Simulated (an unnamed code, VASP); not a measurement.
# AlP: VASP beside the unnamed code, part 2 of 3

One calculation is typed for both programs; each brings its own data sets. How far apart do they land? The cell is taken from a series of runs on this material, whose earlier steps may have relaxed, scaled, displaced or heated it; both programs get it as it stands.

VASP 6.6.1 and the unnamed code.

So far: The starting structure; the unnamed code: zone-centre phonons, PBE, pair 1.

## Step 3: VASP: zone-centre phonons, PBE, pair 1

Level of this step: PBE; plane waves and PAW (Al, P) (VASP).

The same cell, functional and mesh now go to VASP, with its own data sets.

Lines of VASP's logs that name or quote its potential files are left out.

Contents of INCAR:

```
SYSTEM = AlP
PREC = Accurate
ENCUT = 500
EDIFF = 1E-08
NELM = 120
ISMEAR = 0
SIGMA = 0.01
LREAL = .FALSE.
ALGO = Normal
GGA = PE
NBANDS = 10
LORBIT = 11
LWAVE = .FALSE.
LCHARG = .FALSE.
ISIF = 2
IBRION = 8
LEPSILON = .TRUE.
LASPH = .TRUE.
GGA_COMPAT = .FALSE.
EFERMI = MIDGAP
KPAR = 2
```

Contents of POSCAR:

```
AlP
1.0
   -0.0548898243      2.7537602838      2.7537602838
    2.7537602838     -0.0548898243      2.7537602838
    2.7537602838      2.7537602838     -0.0548898243
Al P
1 1
Direct
    0.0013700044      0.0013700044      0.0013700044
    0.7486299956      0.7486299956      0.7486299956
```

Contents of KPOINTS:

```
Automatic mesh
0
Gamma
12 12 12
0 0 0
```

PAW data sets: Al and P (PBE family, release 64).

Started as:

```bash
mpirun -np 2 vasp_std
```

Numbers of over 12 decimals in the logs are rounded to 6 here.

Log:

```text
[banner, memory and clock lines left out]
running    2 mpi-ranks, on    1 nodes
 distrk:  each k-point on    1 cores,    2 groups
 distr:  one band on    1 cores,    1 groups

 POSCAR found type information on POSCAR AlP
 POSCAR found :  2 types and       2 ions
 LDA part: xc-table for (Slater+PW92), standard interpolation
 POSCAR, INCAR and KPOINTS ok, starting setup
 FFT: planning ... GRIDC
 FFT: planning ... GRID_SOFT
 FFT: planning ... GRID
 WAVECAR not read
 entering main loop
       N       E                     dE             d eps       ncg     rms          rms(c)
DAV:   1     0.113107213997E+02    0.11311E+02   -0.29871E+03  3788   0.583E+02
DAV:   2    -0.984688448132E+01   -0.21158E+02   -0.20175E+02  4962   0.893E+01
DAV:   3    -0.106866205853E+02   -0.83974E+00   -0.83840E+00  4778   0.181E+01
DAV:   4    -0.106936261007E+02   -0.70055E-02   -0.70047E-02  4668   0.198E+00
DAV:   5    -0.106937337294E+02   -0.10763E-03   -0.10763E-03  4680   0.225E-01    0.429E+00
DAV:   6    -0.103950826906E+02    0.29865E+00   -0.67485E-01  4110   0.320E+00    0.269E+00
DAV:   7    -0.103581599361E+02    0.36923E-01   -0.20887E-01  4616   0.198E+00    0.138E+00
DAV:   8    -0.103586447171E+02   -0.48478E-03   -0.15420E-02  4182   0.644E-01    0.246E-01
DAV:   9    -0.103585648415E+02    0.79876E-04   -0.77420E-04  4180   0.161E-01    0.106E-01
DAV:  10    -0.103587504917E+02   -0.18565E-03   -0.30233E-04  4176   0.977E-02    0.162E-02
DAV:  11    -0.103587533762E+02   -0.28845E-05   -0.28894E-05  5092   0.251E-02    0.839E-03
DAV:  12    -0.103587545438E+02   -0.11676E-05   -0.16885E-06  4218   0.840E-03    0.355E-03
DAV:  13    -0.103587549104E+02   -0.36661E-06   -0.38085E-07  4302   0.375E-03    0.134E-03
DAV:  14    -0.103587549370E+02   -0.26579E-07   -0.41846E-08  4340   0.128E-03    0.469E-04
DAV:  15    -0.103587549361E+02    0.89761E-09   -0.25863E-09  2568   0.337E-04
   1 F= -.10358755E+02 E0= -.10358755E+02  d E =0.000000E+00
 Linear response reoptimize wavefunctions to high precision
DAV:   1    -0.103587549374E+02   -0.12301E-08   -0.37240E-10  3518   0.129E-04
DAV:   2    -0.103587549374E+02   -0.11710E-10   -0.33742E-11  2032   0.394E-05
 Linear response G [H, r] |phi>, progress :
  Direction:   1
       N       E                     dE             d eps       ncg     rms
RMM:   1    -0.404442542597E+02   -0.40444E+02   -0.70122E-01  9773   0.437E+01
RMM:   2    -0.299044589534E+02    0.10540E+02   -0.42603E+00  6263   0.121E+01
RMM:   3    -0.298797827716E+02    0.24676E-01   -0.13044E-01  6323   0.218E+00
RMM:   4    -0.298786915755E+02    0.10912E-02   -0.27916E-03  6645   0.363E-01
RMM:   5    -0.298787146045E+02   -0.23029E-04   -0.19675E-04  6630   0.690E-02
RMM:   6    -0.298787087562E+02    0.58483E-05   -0.15830E-05  6835   0.156E-02
RMM:   7    -0.298787082263E+02    0.52992E-06   -0.29330E-06  6788   0.362E-03
RMM:   8    -0.298787083480E+02   -0.12173E-06   -0.49702E-06  7128   0.953E-04
RMM:   9    -0.298787079297E+02    0.41833E-06   -0.63729E-06  6575   0.264E-04
RMM:  10    -0.298787079337E+02   -0.39451E-08   -0.14421E-06  4974   0.893E-05
RMM:  11    -0.298787079230E+02    0.10677E-07    0.70117E-07  3776   0.498E-05
RMM:  12    -0.298787079224E+02    0.54561E-09   -0.67298E-09  2956   0.436E-05
 Linear response G [H, r] |phi>, progress :
  Direction:   2
       N       E                     dE             d eps       ncg     rms
RMM:   1    -0.435118270338E+02   -0.43512E+02   -0.52392E+01  9848   0.429E+01
RMM:   2    -0.335073678426E+02    0.10004E+02   -0.32896E+00  6248   0.116E+01
RMM:   3    -0.335230070103E+02   -0.15639E-01   -0.87079E-02  6354   0.198E+00
RMM:   4    -0.335233783430E+02   -0.37133E-03   -0.14221E-03  6649   0.337E-01
RMM:   5    -0.335234818811E+02   -0.10354E-03   -0.29825E-05  6643   0.645E-02
RMM:   6    -0.335234880576E+02   -0.61765E-05    0.10629E-05  6895   0.143E-02
RMM:   7    -0.335234896684E+02   -0.16107E-05   -0.13523E-06  6815   0.337E-03
RMM:   8    -0.335234899235E+02   -0.25514E-06   -0.16003E-05  7284   0.875E-04
RMM:   9    -0.335234898326E+02    0.90871E-07   -0.22393E-05  6675   0.258E-04
RMM:  10    -0.335234898098E+02    0.22795E-07   -0.14263E-06  4805   0.989E-05
RMM:  11    -0.335234897585E+02    0.51368E-07    0.95054E-07  3785   0.651E-05
RMM:  12    -0.335234897572E+02    0.12661E-08   -0.14649E-07  3081   0.599E-05
RMM:  13    -0.335234897571E+02    0.11306E-09   -0.87455E-08  2506   0.597E-05
 Linear response G [H, r] |phi>, progress :
  Direction:   3
       N       E                     dE             d eps       ncg     rms
RMM:   1    -0.278190816306E+02   -0.27819E+02    0.11212E+02  9628   0.426E+01
RMM:   2    -0.229833863139E+02    0.48357E+01   -0.39109E+00  6259   0.114E+01
RMM:   3    -0.229572429790E+02    0.26143E-01   -0.12587E-01  6311   0.217E+00
RMM:   4    -0.229571239601E+02    0.11902E-03   -0.18707E-03  6606   0.367E-01
RMM:   5    -0.229572415878E+02   -0.11763E-03    0.24406E-05  6633   0.714E-02
[...]
RMM:  12    -0.229572592761E+02   -0.13370E-09    0.33813E-07  3010   0.571E-05
RMM:  13    -0.229572592760E+02    0.11156E-09   -0.23024E-07  2315   0.569E-05
RMM:  14    -0.229572592762E+02   -0.14910E-09    0.27818E-07  1988   0.568E-05
RMM:  15    -0.229572592760E+02    0.20540E-09    0.24846E-07  1814   0.568E-05
[...]
RMM:   6    -0.947727007251E+00   -0.32489E-03   -0.56765E-05 16484   0.399E-02    0.363E-02
RMM:   7    -0.949097494615E+00   -0.13705E-02   -0.28662E-05 15594   0.326E-02    0.337E-03
RMM:   8    -0.949166491497E+00   -0.68997E-04   -0.11260E-06 16985   0.426E-03    0.142E-03
RMM:   9    -0.949202127516E+00   -0.35636E-04   -0.21374E-07 15984   0.267E-03    0.879E-04
RMM:  10    -0.949203522735E+00   -0.13952E-05   -0.14854E-08 17215   0.479E-04    0.131E-04
RMM:  11    -0.949204267465E+00   -0.74473E-06   -0.44337E-09 14948   0.183E-04    0.535E-05
RMM:  12    -0.949205340812E+00   -0.10733E-05    0.71856E-09 13313   0.561E-05    0.931E-06
 change of polarisation eV/A/(eV/A) component  1 :     1.722     0.291    -0.325
 dielectric tensor                  component  1 :     8.244     1.225    -1.367
 Linear response to external field, progress :
  Direction:   2
       N       E                     dE             d eps       ncg     rms          rms(c)
RMM:   1    -0.902907040015E+00   -0.90291E+00   -0.36902E+00 22044   0.337E+00
RMM:   2    -0.935228066404E+00   -0.32321E-01   -0.13908E-02 15687   0.692E-01    0.148E+00
RMM:   3    -0.886392224854E+00    0.48836E-01   -0.44082E-02 15539   0.937E-01    0.790E-01
RMM:   4    -0.920005304591E+00   -0.33613E-01   -0.30909E-02 15762   0.832E-01    0.233E-01
RMM:   5    -0.947400360547E+00   -0.27395E-01   -0.15108E-03 15572   0.249E-01    0.587E-02
RMM:   6    -0.947726316290E+00   -0.32596E-03   -0.56932E-05 16482   0.399E-02    0.363E-02
RMM:   7    -0.949096376937E+00   -0.13701E-02   -0.28697E-05 15566   0.326E-02    0.334E-03
RMM:   8    -0.949166051599E+00   -0.69675E-04   -0.11266E-06 16993   0.426E-03    0.142E-03
RMM:   9    -0.949201517969E+00   -0.35466E-04   -0.21332E-07 15995   0.267E-03    0.878E-04
RMM:  10    -0.949202992886E+00   -0.14749E-05   -0.31640E-08 17217   0.480E-04    0.129E-04
RMM:  11    -0.949203725514E+00   -0.73263E-06   -0.46646E-08 15008   0.183E-04    0.530E-05
RMM:  12    -0.949204795326E+00   -0.10698E-05    0.66660E-09 13234   0.560E-05    0.933E-06
 change of polarisation eV/A/(eV/A) component  2 :     0.155     1.722    -0.189
 dielectric tensor                  component  2 :     0.650     8.244    -0.794
 Linear response to external field, progress :
  Direction:   3
       N       E                     dE             d eps       ncg     rms          rms(c)
RMM:   1    -0.902893267611E+00   -0.90289E+00   -0.36900E+00 22043   0.337E+00
RMM:   2    -0.935228105591E+00   -0.32335E-01   -0.13909E-02 15683   0.692E-01    0.148E+00
RMM:   3    -0.886393481113E+00    0.48835E-01   -0.44078E-02 15544   0.937E-01    0.790E-01
RMM:   4    -0.920006205836E+00   -0.33613E-01   -0.30908E-02 15757   0.832E-01    0.233E-01
RMM:   5    -0.947402227817E+00   -0.27396E-01   -0.15106E-03 15580   0.249E-01    0.587E-02
RMM:   6    -0.947727134762E+00   -0.32491E-03   -0.56877E-05 16479   0.399E-02    0.363E-02
RMM:   7    -0.949097454116E+00   -0.13703E-02   -0.28681E-05 15587   0.326E-02    0.337E-03
RMM:   8    -0.949166597454E+00   -0.69143E-04   -0.11449E-06 16983   0.426E-03    0.142E-03
RMM:   9    -0.949202231562E+00   -0.35634E-04   -0.20490E-07 16006   0.267E-03    0.879E-04
RMM:  10    -0.949203625240E+00   -0.13937E-05    0.57799E-09 17200   0.479E-04    0.131E-04
RMM:  11    -0.949204371353E+00   -0.74611E-06    0.42429E-08 14988   0.183E-04    0.535E-05
RMM:  12    -0.949205444009E+00   -0.10727E-05   -0.67863E-09 13246   0.561E-05    0.931E-06
 change of polarisation eV/A/(eV/A) component  3 :     0.291    -0.324     1.722
 dielectric tensor                  component  3 :     1.222    -1.364     8.244
 Linear response DOF=           2
 Linear response progress:
  Degree of freedom:   1/  2
       N       E                     dE             d eps       ncg     rms          rms(c)
RMM:   1    -0.707275336984E-02   -0.70728E-02   -0.58608E-04 23638   0.569E-01
RMM:   2    -0.585254391792E-02    0.12202E-02   -0.48218E-04 14757   0.142E-01    0.614E-02
RMM:   3    -0.577418432153E-02    0.78360E-04   -0.12268E-05 15628   0.339E-02    0.376E-02
RMM:   4    -0.572500734676E-02    0.49177E-04   -0.78443E-06 14807   0.330E-02    0.531E-03
RMM:   5    -0.570838058601E-02    0.16627E-04   -0.52417E-07 15864   0.799E-03    0.108E-03
RMM:   6    -0.570362462596E-02    0.47560E-05    0.11258E-07 16074   0.178E-03    0.605E-04
RMM:   7    -0.570149930684E-02    0.21253E-05    0.31637E-07 15819   0.792E-04    0.135E-04
RMM:   8    -0.570127159686E-02    0.22771E-06   -0.24118E-08 16284   0.213E-04    0.479E-05
RMM:   9    -0.570131922778E-02   -0.47631E-07    0.43908E-09 16086   0.845E-05    0.980E-06
RMM:  10    -0.570129538733E-02    0.23840E-07   -0.99625E-09 16779   0.195E-05    0.494E-06
RMM:  11    -0.570129301115E-02    0.23762E-08   -0.46427E-09 16753   0.564E-06    0.175E-06
 first order change of Fermi-energy   0.73779E+00
 force on displaced ion       1 direction 1 :  -8.936  -0.166  -0.166
 Born effective charge ion    1 direction 1 :   2.266  -0.028  -0.028
 Linear response progress:
  Degree of freedom:   2/  2
       N       E                     dE             d eps       ncg     rms          rms(c)
RMM:   1    -0.496508951164E-01   -0.49651E-01    0.45444E-02 22743   0.146E+00
RMM:   2    -0.486119191391E-01    0.10390E-02   -0.93868E-04 14732   0.215E-01    0.109E-01
RMM:   3    -0.489180646975E-01   -0.30615E-03   -0.10959E-04 15312   0.563E-02    0.588E-02
RMM:   4    -0.494182770299E-01   -0.50021E-03   -0.84686E-05 15342   0.441E-02    0.138E-02
RMM:   5    -0.494292762841E-01   -0.10999E-04   -0.34992E-06 15902   0.139E-02    0.611E-03
RMM:   6    -0.494284146331E-01    0.86165E-06    0.14009E-08 16446   0.183E-03    0.502E-03
RMM:   7    -0.494288199086E-01   -0.40528E-06   -0.89154E-08 15668   0.147E-03    0.122E-04
RMM:   8    -0.494281982677E-01    0.62164E-06    0.25387E-08 16612   0.206E-04    0.994E-05
RMM:   9    -0.494280668863E-01    0.13138E-06    0.17354E-08 15887   0.112E-04    0.602E-05
RMM:  10    -0.494281741458E-01   -0.10726E-06    0.75493E-09 17070   0.173E-05    0.177E-05
RMM:  11    -0.494281628549E-01    0.11291E-07    0.22380E-08 16232   0.109E-05    0.279E-06
RMM:  12    -0.494281706212E-01   -0.77663E-08    0.62944E-09 16764   0.372E-06    0.160E-06
 first order change of Fermi-energy  -0.73742E+00
 force on displaced ion       2 direction 1 :  -8.938  -0.165  -0.165
 Born effective charge ion    2 direction 1 :  -2.268   0.028   0.028
 Born effective charges drift removed
 Linear response finished
```

OUTCAR, selected parts (step 3):

```text
ion  position               nearest neighbor table
   1  0.001  0.001  0.001-   2 2.39   2 2.42   2 2.42   2 2.42
   2  0.749  0.749  0.749-   1 2.39   1 2.42   1 2.42   1 2.42

  LATTYP: Found a trigonal (rhomboedric) cell.
 ALAT       =     3.8947919449
 COS(alpha) =     0.4799719701

 Subroutine GETGRP returns: Found  6 space group operations
 (whereof  6 operations were pure point group operations)

The static configuration has the point symmetry C_3v.

 Found    189 irreducible k-points:

   k-points           NKPTS =    189   k-points in BZ     NKDIM =    189   number of bands    NBANDS=     10

   dimension x,y,z NGX =    28 NGY =   28 NGZ =   28
   dimension x,y,z NGXF=    56 NGYF=   56 NGZF=   56

   ENCUT  =  500.0 eV  36.75 Ry    6.06 a.u.   7.10  7.10  7.10*2*pi/ulx,y,z

   NELECT =       8.0000    total number of electrons

 k-points in reciprocal lattice and weights: Automatic mesh
   0.00000000  0.00000000  0.00000000       0.001
   0.08333333  0.00000000  0.00000000       0.003
   0.16666667 -0.00000000 -0.00000000       0.003
   0.25000000  0.00000000 -0.00000000       0.003
   0.33333333 -0.00000000 -0.00000000       0.003
   0.41666667  0.00000000 -0.00000000       0.003
   0.50000000  0.00000000 -0.00000000       0.002
   0.08333333  0.08333333  0.00000000       0.003
   0.16666667  0.08333333 -0.00000000       0.007
[...]
-0.41666667  0.50000000  0.41666667       0.003
   0.50000000  0.50000000  0.50000000       0.001

 average (electrostatic) potential at core
       1 -75.6645       2 -83.1066

  Total       -0.6363373     -0.6363373     -0.6363373      0.3095373      0.3095373      0.3095373
  in kB      -23.7026315    -23.7026315    -23.7026315     11.5298103     11.5298103     11.5298103
  external PRESSURE =     -23.7026315 kB  Pullay stress =       0.0000000 kB

  energy-cutoff  :      500.00
  volume of cell :       43.01
      direct lattice vectors                 reciprocal lattice vectors
    -0.054889824  2.753760284  2.753760284    -0.176229380  0.179813546  0.179813546
     2.753760284 -0.054889824  2.753760284     0.179813546 -0.176229380  0.179813546
     2.753760284  2.753760284 -0.054889824     0.179813546  0.179813546 -0.176229380

 POSITION                                       TOTAL-FORCE (eV/Angst)
 -----------------------------------------------------------------------------------
      0.00747      0.00747      0.00747        -0.000464     -0.000464     -0.000464
      4.08200      4.08200      4.08200         0.000464      0.000464      0.000464
 -----------------------------------------------------------------------------------
    total drift:                               -0.000057     -0.000057     -0.000057

 MACROSCOPIC STATIC DIELECTRIC TENSOR (including local field effects in DFT)
 ------------------------------------------------------
           8.243512    -0.071329    -0.071329
          -0.071329     8.243512    -0.071329
          -0.071329    -0.071329     8.243512
 ------------------------------------------------------

 PIEZOELECTRIC TENSOR (including local field effects)  for field in x, y, z        (C/m^2)
          XX          YY          ZZ          XY          YZ          ZX
  --------------------------------------------------------------------------------
  x     0.02332    -0.02468    -0.02468    -0.00650     0.69034    -0.00650
  y    -0.02468     0.02332    -0.02468    -0.00650    -0.00650     0.69034
  z    -0.02468    -0.02468     0.02332     0.69034    -0.00650    -0.00650

 BORN EFFECTIVE CHARGES (including local field effects) (in |e|, cummulative output)
 ---------------------------------------------------------------------------------
 ion    1
    1     2.26703    -0.02761    -0.02761
    2    -0.02761     2.26703    -0.02761
    3    -0.02761    -0.02761     2.26703
 ion    2
    1    -2.26703     0.02761     0.02761
    2     0.02761    -2.26703     0.02761
    3     0.02761     0.02761    -2.26703

 Eigenvectors and eigenvalues of the dynamical matrix
 ----------------------------------------------------

   1 f  =   12.533284 THz    78.748946 2PiTHz  418.065355 cm-1    51.833475 meV
             X         Y         Z           dx          dy          dz
      0.007470  0.007470  0.007470    -0.422076   -0.422076   -0.422076
      4.082003  4.082003  4.082003     0.393935    0.393935    0.393935

   2 f  =   12.192937 THz    76.610480 2PiTHz  406.712586 cm-1    50.425911 meV
             X         Y         Z           dx          dy          dz
      0.007470  0.007470  0.007470    -0.252593   -0.342034    0.594627
      4.082003  4.082003  4.082003     0.235786    0.319277   -0.555063

   3 f  =   12.192937 THz    76.610480 2PiTHz  406.712586 cm-1    50.425911 meV
             X         Y         Z           dx          dy          dz
      0.007470  0.007470  0.007470     0.540782   -0.489143   -0.051639
      4.082003  4.082003  4.082003    -0.504800    0.456597    0.048203

   4 f/i=    0.000056 THz     0.000353 2PiTHz    0.001873 cm-1     0.000232 meV
             X         Y         Z           dx          dy          dz
      0.007470  0.007470  0.007470    -0.393935   -0.393935   -0.393935
      4.082003  4.082003  4.082003    -0.422076   -0.422076   -0.422076

   5 f/i=    0.000944 THz     0.005933 2PiTHz    0.031498 cm-1     0.003905 meV
             X         Y         Z           dx          dy          dz
      0.007470  0.007470  0.007470     0.423499    0.101779   -0.525279
      4.082003  4.082003  4.082003     0.453685    0.109034   -0.562719

   6 f/i=    0.000944 THz     0.005933 2PiTHz    0.031498 cm-1     0.003905 meV
             X         Y         Z           dx          dy          dz
      0.007470  0.007470  0.007470     0.362032   -0.547777    0.185745
      4.082003  4.082003  4.082003     0.387837   -0.586822    0.198985

 MACROSCOPIC STATIC DIELECTRIC TENSOR IONIC CONTRIBUTION
 ------------------------------------------------------
           2.423721    -0.101571    -0.101571
          -0.101571     2.423721    -0.101571
          -0.101571    -0.101571     2.423721
 ------------------------------------------------------

 ELASTIC MODULI CONTR FROM IONIC RELAXATION (kBar)
 Direction    XX          YY          ZZ          XY          YZ          ZX
 --------------------------------------------------------------------------------
 XX          -2.7566     -2.4917     -2.4917    -11.0842    -17.4122    -11.4029
 YY          -2.4917     -2.7566     -2.4917    -11.4029    -11.0842    -17.4122
 ZZ          -2.4917     -2.4917     -2.7566    -17.4122    -11.4029    -11.0842
 XY         -11.0842    -11.4029    -17.4122   -164.5157    -20.5815    -20.5815
 YZ         -17.4122    -11.0842    -11.4029    -20.5815   -164.5157    -20.5815
 ZX         -11.4029    -17.4122    -11.0842    -20.5815    -20.5815   -164.5157
 --------------------------------------------------------------------------------

 PIEZOELECTRIC TENSOR IONIC CONTR  for field in x, y, z        (C/m^2)
          XX          YY          ZZ          XY          YZ          ZX
  --------------------------------------------------------------------------------
  x    -0.05734    -0.03301    -0.03301    -0.00842    -0.58979    -0.03770
  y    -0.03301    -0.05734    -0.03301    -0.03770    -0.00842    -0.58979
  z    -0.03301    -0.03301    -0.05734    -0.58979    -0.03770    -0.00842
```

## Step 4: Side by side

Known differences besides the potentials themselves: fixed occupations in the unnamed code, narrow Gaussian smearing in VASP; VASP's response is taken on the typed mesh, the unnamed code refines its own for the field response alone; the cutoff is 420 eV in the unnamed code and 500 eV in VASP. Total energies have different zeros and are not compared.

The two programs side by side:

| quantity | unnamed code | VASP | difference |
| --- | --- | --- | --- |
| ε∞ xx | 8.21 | 8.24 | -0.45 % |
| ε∞ yy | 8.21 | 8.24 | -0.45 % |
| ε∞ zz | 8.21 | 8.24 | -0.45 % |
| Born charge of Al1 (mean of the diagonal) (e) | 2.27 | 2.27 | 0.00 |
| Born charge of P2 (mean of the diagonal) (e) | -2.27 | -2.27 | 0.00 |
| optical mode 1 to 2 (cm⁻¹) | 407.2 | 406.7 | +0.12 % |
| optical mode 3 (cm⁻¹) | 418.6 | 418.1 | +0.12 % |

Modes are paired by rising frequency, not by their patterns, so a pair may set unlike modes beside each other; they are those without the splitting of longitudinal modes.

(Continued in part 3 of 3.)

[Lines on the potential files, build, host, timing and source positions are cut from VASP's logs without a mark.]

[Logs are printed without paths, hosts, clocks, repeated set-up lines and the standing remarks that a program may print on its own settings, such as how far it seeks lower states.]

[Hosts, paths, dates, database ids (printed as entryN), source tags and the programs' standing remarks are cut or masked in the printed files.]

[VASP runs that did not converge can be left out without a line of their own.]
